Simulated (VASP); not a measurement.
**VASP 6.6.1 run: CaC2**

INCAR

```
ENCUT = 520
NELM = 58
IBRION = -1
BMIX = 2
ISIF = 2
LWAVE = .FALSE.
GGA = PE
LCHARG = .FALSE.
LREAL = .FALSE.
ISMEAR = -1
LASPH = .TRUE.
NBANDS = 16
PREC = Accurate
SIGMA = 0.02
NSW = 0
EDIFF = 1E-7
```

KPOINTS

```
KPOINTS created by Atomic Simulation Environment
0
Gamma
10 10 10
0 0 0
```

POSCAR

```
Ca C
 1.0000000000000000
    -1.9332544022000000    1.9332544022000000    3.1034102233000000
     1.9332544022000000   -1.9332544022000000    3.1034102233000000
     1.9332544022000000    1.9332544022000000   -3.1034102233000000
 Ca  C
   1   2
Cartesian
 -0.0000000000000000 -0.0000000000000000 -0.0000000000000000
  0.0000000000000000 -0.0000000000000000  3.7271585504904778
 -0.0000000000000000  0.0000000000000000  2.4796618961095218
```

The recommended PBE PAW datasets give the neutral cell 18 valence electrons.

Command

```
mpirun -np 1 vasp_std
```

OSZICAR

```
N       E                     dE             d eps       ncg     rms          rms(c)
DAV:   1     0.119087142916E+03    0.11909E+03   -0.89243E+03  3264   0.107E+03
DAV:   2    -0.171456889541E+02   -0.13623E+03   -0.13068E+03  4224   0.272E+02
DAV:   3    -0.227496637039E+02   -0.56040E+01   -0.55823E+01  4240   0.545E+01
DAV:   4    -0.229980282333E+02   -0.24836E+00   -0.24826E+00  5328   0.955E+00
DAV:   5    -0.229997824714E+02   -0.17542E-02   -0.17542E-02  4040   0.874E-01    0.909E+00
DAV:   6    -0.210023138706E+02    0.19975E+01   -0.22659E+00  3496   0.794E+00    0.527E+00
DAV:   7    -0.202487203766E+02    0.75359E+00   -0.33941E+00  3960   0.928E+00    0.149E+00
DAV:   8    -0.202862944162E+02   -0.37574E-01   -0.35740E-01  4224   0.311E+00    0.504E-01
DAV:   9    -0.202816784611E+02    0.46160E-02   -0.19980E-02  4440   0.858E-01    0.362E-01
DAV:  10    -0.202837721083E+02   -0.20936E-02   -0.19788E-02  4496   0.739E-01    0.118E-01
DAV:  11    -0.202837266766E+02    0.45432E-04   -0.20678E-03  3984   0.271E-01    0.390E-02
DAV:  12    -0.202837758653E+02   -0.49189E-04   -0.19967E-04  5840   0.101E-01    0.209E-02
DAV:  13    -0.202837687281E+02    0.71372E-05   -0.76588E-05  4064   0.475E-02    0.622E-03
DAV:  14    -0.202837699244E+02   -0.11963E-05   -0.97207E-06  4664   0.192E-02    0.161E-03
DAV:  15    -0.202837704390E+02   -0.51456E-06   -0.47342E-07  4928   0.399E-03    0.803E-04
DAV:  16    -0.202837707156E+02   -0.27656E-06   -0.54215E-08  3352   0.204E-03    0.323E-04
DAV:  17    -0.202837706795E+02    0.36113E-07   -0.85148E-09  1680   0.853E-04
   1 F= -.20283771E+02 E0= -.20283771E+02  d E =-.552419E-12
```

From OUTCAR

```
k-points           NKPTS =    102   k-points in BZ     NKDIM =    102   number of bands    NBANDS=     16

   NELECT =      18.0000    total number of electrons

   dimension x,y,z NGX =    32 NGY =   32 NGZ =   32
   dimension x,y,z NGXF=    64 NGYF=   64 NGZF=   64

  energy-cutoff  :      520.00
  volume of cell :       46.40
      direct lattice vectors                 reciprocal lattice vectors
    -1.933254402  1.933254402  3.103410223     0.000000000  0.258631249  0.161113087
     1.933254402 -1.933254402  3.103410223     0.258631249  0.000000000  0.161113087
     1.933254402  1.933254402 -3.103410223     0.258631249  0.258631249  0.000000000

 k-points in reciprocal lattice and weights: KPOINTS created by Atomic Simulation Env
   0.00000000  0.00000000  0.00000000       0.001
   0.10000000  0.00000000 -0.00000000       0.008
   0.20000000  0.00000000 -0.00000000       0.008
   0.30000000  0.00000000 -0.00000000       0.008
   0.40000000  0.00000000 -0.00000000       0.008
   0.50000000  0.00000000 -0.00000000       0.004
   0.10000000  0.10000000 -0.00000000       0.008
   0.20000000  0.10000000 -0.00000000       0.016
   ...

 E-fermi :   2.0077

 k-point     1 :       0.0000    0.0000    0.0000
  band No.  band energies     occupation
      1     -37.1313      2.00000
      2     -18.1602      2.00000
      3     -18.1602      2.00000
      4     -18.0216      2.00000
      5     -11.2902      2.00000
      6      -1.0883      2.00000
      7      -0.5437      2.00000
      8       0.7042      2.00000
      9       0.7042      2.00000
     10       4.7742      0.00000
     11       4.7742      0.00000
     12       6.2280      0.00000
     13       6.8725      0.00000
     14       7.6490      0.00000
     15      11.2196      0.00000
     16      11.2196      0.00000

 k-point     2 :       0.1000    0.0000   -0.0000
  band No.  band energies     occupation
      1     -37.1302      2.00000
      2     -18.1755      2.00000
      3     -18.1602      2.00000
      4     -18.0270      2.00000
      5     -11.2454      2.00000
      6      -1.3976      2.00000
      7      -0.3116      2.00000
      8       0.5990      2.00000
      9       0.6006      2.00000
     10       4.8660      0.00000
     11       4.9330      0.00000
     12       6.3478      0.00000
     13       7.1067      0.00000
     14       7.8341      0.00000
     15      10.9616      0.00000
     16      11.0750      0.00000

 k-point     3 :       0.2000    0.0000   -0.0000
  band No.  band energies     occupation
      1     -37.1272      2.00000
      2     -18.2169      2.00000
      3     -18.1603      2.00000
      4     -18.0391      2.00000
      5     -11.1272      2.00000
      6      -1.8750      2.00000
      7      -0.1734      2.00000
      8       0.3537      2.00000
      9       0.4961      2.00000
     10       5.1493      0.00000
     11       5.3756      0.00000
     12       6.6950      0.00000
     13       7.7182      0.00000
     14       8.3294      0.00000
     15      10.3114      0.00000
     16      10.6323      0.00000

 ...

  Total        0.4174183      0.4174183      3.3373310      0.0000000      0.0000000      0.0000000
  in kB       14.4146768     14.4146768    115.2478084      0.0000000      0.0000000      0.0000000
  external PRESSURE =      48.0257207 kB  Pullay stress =       0.0000000 kB

 POSITION                                       TOTAL-FORCE (eV/Angst)
 -----------------------------------------------------------------------------------
      0.00000      0.00000      0.00000        -0.000000     -0.000000      0.000000
      0.00000      0.00000      3.72716         0.000000      0.000000      0.777290
      0.00000      0.00000      2.47966        -0.000000     -0.000000     -0.777290
 -----------------------------------------------------------------------------------
    total drift:                               -0.000000     -0.000000      0.000000

  FREE ENERGIE OF THE ION-ELECTRON SYSTEM (eV)
  ---------------------------------------------------
  free  energy   TOTEN  =       -20.2837706795 eV

  energy  without entropy=      -20.2837706795  energy(sigma->0) =      -20.28377068
```

It converged. Results: gap between bands v and c on the k mesh 1.31 eV; least direct gap on the k mesh 2.40 eV; pressure 4.8 GPa; largest force 0.78 eV/Å. Band v is the last that the valence electrons fill when counted band by band, and c is the next.

On sound settings PBE gives a gap of 1.31 eV on its mesh and a pressure of 4.8 GPa for the intended cell.

The run took about 70 s on one core of a shared host (Intel Xeon Platinum 8488C) and held 0.22 GiB at most.
